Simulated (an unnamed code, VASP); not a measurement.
# MoPO5 in two plane-wave programs

One calculation is typed for both programs; each brings its own data sets. How far apart do they land? The two relaxations start from unlike cells of this crystal (the structure described is the unnamed code's start), so only their ends are compared.

Calculated with the unnamed code; plane waves, with VASP 6.6.1 beside it; PBEsol with D3(BJ).

**1. The structure**

Symmetry: P4/n, No. 85, tetragonal system. Conventional cell: a = 6.206 Å, b = 6.206 Å, c = 4.214 Å, α = 90.00°, β = 90.00°, γ = 90.00°. Mo has 5 O at 1.68 to 1.98 Å nearest. Nearest to P lie 4 O at 1.53 Å. Nearest to O lie 1 P at 1.53 Å and 1 Mo at 1.98 Å. Nearest to O lie 1 Mo at 1.68 Å. Farther neighbours and most contacts between anions are not listed.

**2. The unnamed code: relaxation of cell and atoms, PBEsol with D3(BJ)**

The unnamed code runs on its default PAW (the set named soft_2) files.

The relaxed volume is the usual yardstick between codes: in a stiff, nearly cubic crystal its relative difference is about their pressure difference at one cell divided by the bulk modulus.

Contents of input.yaml:

```yaml
crystal:
  lattice:
    - [6.20613052, 0.0, 0.0]
    - [0.0, 6.20613052, 0.0]
    - [0.0, 0.0, 4.21419894]
  atoms:
    - { symbol: Mo, position: [0.0, 0.5, 0.80537264], spin: 1.0 }
    - { symbol: Mo, position: [0.5, 0.0, 0.19462736], spin: -1.0 }
    - { symbol: P, position: [0.5, 0.5, 0.5] }
    - { symbol: P, position: [0.0, 0.0, 0.5] }
    - { symbol: O, position: [0.69291318, 0.55586234, 0.70942399] }
    - { symbol: O, position: [0.05586234, 0.80708682, 0.70942399] }
    - { symbol: O, position: [0.94413766, 0.19291318, 0.70942399] }
    - { symbol: O, position: [0.30708682, 0.44413766, 0.70942399] }
    - { symbol: O, position: [0.5, 0.0, 0.79686134] }
    - { symbol: O, position: [0.0, 0.5, 0.20313866] }
    - { symbol: O, position: [0.19291318, 0.05586234, 0.29057601] }
    - { symbol: O, position: [0.55586234, 0.30708682, 0.29057601] }
    - { symbol: O, position: [0.44413766, 0.69291318, 0.29057601] }
    - { symbol: O, position: [0.80708682, 0.94413766, 0.29057601] }
kpoints:
  mp_grid: { grid: [4, 4, 6] }
hamiltonian:
  xc: pbesol
  dispersion: d3bj
scf:
  occupations: { method: gaussian, width: 0.02 }
output:
  forces: true
  stress: true
  eigenvalues: true
  populations: true
magnetization:
  spin_polarized: true
relax:
  adjacent_minimum: "off"
  f_tol: 0.005
  max_steps: 60
  cell: { stress_tol: 0.03 }
```

Command:

```
$ dft run input.yaml --threads 4 --pin off --max-ram 16384MiB --backend cpu --events-out ev --progress --plain --runs-dir out
```

Numbers of over 12 decimals in the logs are rounded to 6 here.

The log of the run:

```text
Engine: dft, aarch64-unknown-linux-gnu
Pseudopotentials: kind: paw
Pseudopotential: Mo, paw, valence charge 14, recommended cutoff 420 eV (normal), Mo.paw
Pseudopotential: P, paw, valence charge 5, recommended cutoff 420 eV (normal), P.paw
Pseudopotential: O, paw, valence charge 6, recommended cutoff 420 eV (normal), O.paw
Functional definition: PBEsol
  exchange = pbesol_x
  correlation = pbesol_c
Crystal: 14 atoms, lattice volume = 162.314 Å³
Basis set: ecut = 420 eV, 3179 PW (Γ), exchange–correlation on 90×90×60 points (8 copies of the dense FFT grid, shifted against one another)
Bands: 64, of which v1, the nominal top of the filled ones, is band 49 counted from 1 (48 counted from 0)
Symmetry: 4 space group operations
Space group: P4 (ITA 75), of the structure as read, at distance tolerance 5.5e-5 Å
Magnetic group: BNS 85.62 (UNI 722), of the structure as read, at distance tolerance 5.5e-5 Å
k-points: 24 of 96 (time reversal used)
Non-local potential: Mo, projectors of the file, l = 0: 3, l = 1: 2, l = 2: 2, l = 3: 1
Non-local potential: P, projectors of the file, l = 0: 2, l = 1: 2, l = 2: 2
Non-local potential: O, projectors of the file, l = 0: 2, l = 1: 2, l = 2: 1
PAW form: soft (Blöchl's): semilocal exchange-correlation on the pseudo side does not see the compensation charge
PAW frozen core: Mo, regenerated for the run's functional, and the local potential with it (the file was generated under x = pbe(κ = 0.804, μ = 0.219515), c = pbe(β = 0.066725))
PAW frozen core: P, regenerated for the run's functional, and the local potential with it (the file was generated under x = pbe(κ = 0.804, μ = 0.219515), c = pbe(β = 0.066725))
PAW frozen core: O, regenerated for the run's functional, and the local potential with it (the file was generated under x = pbe(κ = 0.804, μ = 0.219515), c = pbe(β = 0.066725))
PAW one-centre angular grid: Mo, 590 points (default); XC on 64 Gauss nodes
PAW one-centre angular grid: P, 110 points (default); XC on 64 Gauss nodes
PAW one-centre angular grid: O, 110 points (default); XC on 64 Gauss nodes
Initial density: superposition of atomic densities (chi_scale 0.1, normalization cell, long waves kept (reshape's long-wave potential 0.01 eV rms))
Starting moments: Σ|m| = 2 μB on 2 of 14 sites
Starting magnetic order: antiferromagnet; an inversion exchanges its spin sublattices: spin-degenerate at every k-point
Initial wavefunctions: pseudopotential atomic-orbital guess
Functional: x = pbesol(κ = 0.804, μ = 0.123457), c = pbesol(β = 0.046)
SCF iter   1: F=—  HF=-16896.330929 eV  |F-HF|=—  |Δ(HF+E_count)|=         —  Δρ=6.73e-2 (↑6.73e-2 ↓6.73e-2)  dr2=2.76e1  dr2_m=3.55e-1  M=0.000 μB ∫|m|=2.100 μB  β_m=0.30  ethr=3.10e-3  ⟨swp⟩=7.5  Hψ=14087  notcnv=0  defer=99
Mixer restart at iter 1: flushing history
preconditioner: auto → Resta (q_TF=auto, 2.508 Å⁻¹)  ε∞=4.2  [insulator: Δε(μ)=0.784 eV  Ē_g=14.853 eV  σ=0.020 eV  W_gap=1.00  n_scr=38 (ndim 8)  ℏωp=26.4 eV  f_vac=0.000  D(μ)=0.00/eV (n_scr^D=0)  ε∞_Penn≈4.2]
spin=Collinear: Resta preconditioning applied to the charge; magnetization (m = ρ↑ − ρ↓) channel mixes plain (no charge-response kernel on spin).
SCF iter   2: F=—  HF=-16890.740551 eV  |F-HF|=—  |Δ(HF+E_count)|=    5.59e0  Δρ=3.49e-2 (↑3.49e-2 ↓3.49e-2)  dr2=6.40e0  dr2_m=1.86e-1  M=0.000 μB ∫|m|=2.106 μB  β_m=0.43  ethr=3.10e-3  ⟨swp⟩=3.0  Hψ=6211  notcnv=0  defer=316
SCF iter   3: F=—  HF=-16888.944935 eV  |F-HF|=—  |Δ(HF+E_count)|=    1.80e0  Δρ=1.45e-2 (↑1.45e-2 ↓1.45e-2)  dr2=4.37e-1  dr2_m=3.13e-2  M=0.000 μB ∫|m|=2.118 μB  β_m=0.65  ethr=3.10e-3  ⟨swp⟩=3.1  Hψ=5738  notcnv=0  defer=288
SCF iter   4: F=—  HF=-16888.955934 eV  |F-HF|=—  |Δ(HF+E_count)|=   1.10e-2  Δρ=4.27e-3 (↑4.27e-3 ↓4.27e-3)  dr2=1.06e-1  dr2_m=1.02e-3  M=0.000 μB ∫|m|=2.141 μB  β_m=0.60  ethr=4.46e-4  ⟨swp⟩=4.0  Hψ=6519  notcnv=0  defer=288
SCF iter   5: F=—  HF=-16888.949874 eV  |F-HF|=—  |Δ(HF+E_count)|=         —  Δρ=1.50e-3 (↑1.50e-3 ↓1.50e-3)  dr2=1.10e-2  dr2_m=4.89e-5  M=0.000 μB ∫|m|=2.135 μB  β_m=0.60  ethr=1.08e-4  ⟨swp⟩=2.7  Hψ=5204  notcnv=0  defer=288
Mixer restart at iter 5: flushing history
SCF iter   6: F=—  HF=-16888.950990 eV  |F-HF|=—  |Δ(HF+E_count)|=   1.12e-3  Δρ=9.40e-4 (↑9.40e-4 ↓9.40e-4)  dr2=6.04e-3  dr2_m=2.04e-5  M=0.000 μB ∫|m|=2.140 μB  β_m=0.54  ethr=1.12e-5  ⟨swp⟩=2.6  Hψ=5209  notcnv=0  defer=288
SCF iter   7: F=—  HF=-16888.950797 eV  |F-HF|=—  |Δ(HF+E_count)|=   1.93e-4  Δρ=4.31e-4 (↑4.31e-4 ↓4.31e-4)  dr2=1.06e-3  dr2_m=7.54e-6  M=0.000 μB ∫|m|=2.138 μB  β_m=0.74  ethr=6.17e-6  ⟨swp⟩=2.2  Hψ=5108  notcnv=0  defer=288
SCF iter   8: F=—  HF=-16888.951528 eV  |F-HF|=—  |Δ(HF+E_count)|=   7.31e-4  Δρ=9.00e-5 (↑8.99e-5 ↓9.00e-5)  dr2=5.82e-5  dr2_m=1.46e-7  M=0.000 μB ∫|m|=2.138 μB  β_m=0.87  ethr=1.08e-6  ⟨swp⟩=2.0  Hψ=4679  notcnv=0  defer=288
[...]
SCF iter   5: F=—  HF=-16889.002671 eV  |F-HF|=—  |Δ(HF+E_count)|=  3.27e-11  Δρ=8.19e-8 (↑7.54e-8 ↓8.19e-8)  dr2=4.52e-11  dr2_m=9.22e-14  M=0.000 μB ∫|m|=2.140 μB  β_m=0.78  ethr=1.00e-12  ⟨swp⟩=1.1  Hψ=3077  notcnv=0
SCF iter   6: F=-16889.002671 eV  HF=-16889.002671 eV  |F-HF|=7.28e-12  |Δ(HF+E_count)|=  3.64e-12  Δρ=3.35e-8 (↑3.24e-8 ↓3.35e-8)  dr2=9.15e-12  dr2_m=1.27e-14  M=0.000 μB ∫|m|=2.140 μB  ethr=1.00e-12  ⟨swp⟩=5.0  Hψ=11763  notcnv=0
SCF 14 converged in 6 iterations: F = -16889.002671 eV  dr2 = 9.15e-12
relax step  14: F+E_penalty+E_count = -16889.00267105 eV  Δ(F+E_penalty+E_count) = +3.604e-4 eV  max|allowed force component| = 3.835e-3 eV/Å  Δτ_max = 0.0000 Å  P = +0.000 GPa  Ω = 157.813 Å³  stress off target by 6.98e-3 GPa  SCF on the basis re-selected at this cell (its energy is not comparable with the rows above)  (6 SCF iters)
basis re-selected at this cell: Δ(F+E_penalty+E_count) = +3.604e-4 eV, ΔP = -0.001 GPa vs the last step (what re-selecting the basis moved, of the pressure what is left beyond the Pulay correction that the steps carried, after the strain that the cell walked since its last selection, with what the two solves' SCF thresholds leave and, on support functions, any second-order correction that the steps lacked; it is no m [...]
SCF converged after 6 iterations
Magnetization: 0.0000 μB (49.0000 up, 49.0000 down)
Absolute magnetization: 2.1476 μB (∫|ρ↑−ρ↓|, with the PAW one-centre terms)
Spin contamination: 0.9751 ħ² per cell (⟨S²⟩ above its minimum at these occupations)
Per-site moments (μB) at R_I (Å): [(0.371557, 0.697603), (-0.371557, 0.697603), (-2.9233607295249993e-8, 0.634112), (-2.923360728557531e-8, 0.634112), (0.018766, 0.634112), (0.018766, 0.634112), (0.018766, 0.634112), (0.018766, 0.634112), (0.040518, 0.697603), (-0.040518, 0.697603), (-0.018766, 0.634112), (-0.018766, 0.634112), (-0.018766, 0.634112), (-0.018766, 0.634112)]
Free energy (F): -16889.002671 eV
Harris-Foulkes:  -16889.002671 eV  (|F-HF|=7.28e-12)
Internal energy: -16889.002671 eV  (E = F + TS)
E sigma→0 (E₀):  -16889.002671 eV
Fermi energy:    9.145211 eV
--- Per-component energies (eV) ---
  E_band       = -595.427371
  E_kinetic    = 2793.576509
  E_local      = -6622.311979  (includes V_loc(G=0)·N_el)
  E_nonlocal   = 832.200220
  E_hartree    = 2288.312754
  E_xc         = -1213.388323
  E_vxc        = -1510.306829  (∫ρ·V_xc dr)
  E_paw        = -8921.805512  (= ΣΔE_a)
  E_vpaw       = -665.235663  (= ΣTr[D̂ρ^β])
  E_aug_tail   = 0.024799  (compensation charges beyond the density's cutoff)
  E_ewald      = -6044.465760
  E_disp       = -2.009048  (pairwise vdW)
  E_core_change = 0.863670  (= ΣΔE_core)
  E_smearing   = -0.000000  (= −TS)
  E_closure    = 0.000000  (closes the sum)
  Σ components = -16889.002671   (vs F -16889.002671, Δ=0.00e0)
--- Forces (eV/Å), atoms counted from 1 ---
  atom   1  Mo     0.00000000    -0.00000000    -0.00383477
  atom   2  Mo    -0.00000000     0.00000000     0.00380810
  atom   3  P      0.00000000     0.00000000     0.00001171
  atom   4  P     -0.00000000    -0.00000000     0.00001171
  atom   5  O      0.00224112     0.00029154     0.00070734
  atom   6  O      0.00029154    -0.00224112     0.00070734
  atom   7  O     -0.00029154     0.00224112     0.00070734
  atom   8  O     -0.00224112    -0.00029154     0.00070734
  atom   9  O     -0.00000000    -0.00000000    -0.00354780
  atom  10  O      0.00000000     0.00000000     0.00350952
  atom  11  O      0.00221483     0.00029344    -0.00069715
  atom  12  O      0.00029344    -0.00221483    -0.00069715
  atom  13  O     -0.00029344     0.00221483    -0.00069715
  atom  14  O     -0.00221483    -0.00029344    -0.00069715
  max |Σ_I F_I| component: 7.38e-7 eV/Å
--- Stress (GPa, compression-positive) ---
       -0.002921      -0.000006      -0.000000
        0.000006      -0.002921       0.000000
        0.000000       0.000000       0.006985
  P = ⅓ Tr σ = 0.0004 GPa (0.004 kbar)
--- Band table (eV; the first three rows and the last of 48) ---
  k-point 0 ↑: bands = [... 45 lower, 5.4924, 5.4924, 6.0543, 8.6679, 9.7381, 9.9353, 9.9353, 10.2179, ... 11 higher]
  k-point 1 ↑: bands = [... 45 lower, 5.6543, 5.6744, 6.0090, 8.6568, 9.7475, 10.0598, 10.0862, 10.3622, ... 11 higher]
  k-point 2 ↑: bands = [... 45 lower, 5.8829, 5.9729, 5.9883, 8.6356, 9.7675, 10.3751, 10.3992, 10.6941, ... 11 higher]
  k-point 23 ↓: bands = [... 45 lower, 5.5525, 6.0808, 6.1256, 8.7926, 9.8193, 10.2714, 10.2714, 10.6944, ... 11 higher]
--- Relaxed structure (11 steps of the walk, 11 accepted, 3 SCFs on fresh bases) ---
  F+E_penalty+E_count = -16889.00267105 eV   max|allowed force component| = 3.835e-3 eV/Å   (the final SCF, on the basis selected at the relaxed cell)
  cell:  # Å, volume = 157.8129 Å³
    - [6.181477, 0, 0]
    - [0, 6.181477, 0]
    - [0, 0, 4.130074]
  atoms:
    - { symbol: Mo, position: [0, 0.5, 0.806465] }
    - { symbol: Mo, position: [0.5, 0, 0.193536] }
    - { symbol: P, position: [0.5, 0.5, 0.500000] }
    - { symbol: P, position: [0, 0, 0.500000] }
    - { symbol: O, position: [0.693741, 0.560638, 0.714981] }
    - { symbol: O, position: [0.060638, 0.806259, 0.714981] }
    - { symbol: O, position: [0.939362, 0.193741, 0.714981] }
    - { symbol: O, position: [0.306259, 0.439362, 0.714981] }
    - { symbol: O, position: [0.5, 0, 0.784061] }
    - { symbol: O, position: [0, 0.5, 0.215939] }
    - { symbol: O, position: [0.193741, 0.060638, 0.285018] }
    - { symbol: O, position: [0.560638, 0.306259, 0.285018] }
    - { symbol: O, position: [0.439362, 0.693741, 0.285018] }
    - { symbol: O, position: [0.806259, 0.939362, 0.285018] }
--- Löwdin populations: 14 sites ---
  site symbol       q [e]    m [muB]
     0     Mo     12.4557     0.8016
     1     Mo     12.4557    -0.8016
     2      P      2.8228    -0.0000
     3      P      2.8228    -0.0000
     4      O      6.6991     0.0316
     5      O      6.6991     0.0316
     6      O      6.6991     0.0316
     7      O      6.6991     0.0316
     8      O      6.3945     0.0537
     9      O      6.3945    -0.0537
    10      O      6.6991    -0.0316
    11      O      6.6991    -0.0316
    12      O      6.6991    -0.0316
    13      O      6.6991    -0.0316
  spilling = 0.010830 (of n_electrons = 98.000000)
```

Wall time 3.8 min (4 threads of Arm Neoverse V2, shared host); peak memory 0.79 GiB.

The column dr2 measures how far the density is from self-consistency, as an energy; F and HF (Harris–Foulkes) agree once it is small.

(Continued in part 2 of 2.)

[Lines on the potential files, build, host, timing and source positions are cut from VASP's logs without a mark.]

[Logs are printed without paths, hosts, clocks, repeated set-up lines and the standing remarks that a program may print on its own settings, such as how far it seeks lower states.]

[Hosts, paths, dates, database ids (printed as entryN), source tags and the programs' standing remarks are cut or masked in the printed files.]

[VASP runs that did not converge can be left out without a line of their own.]
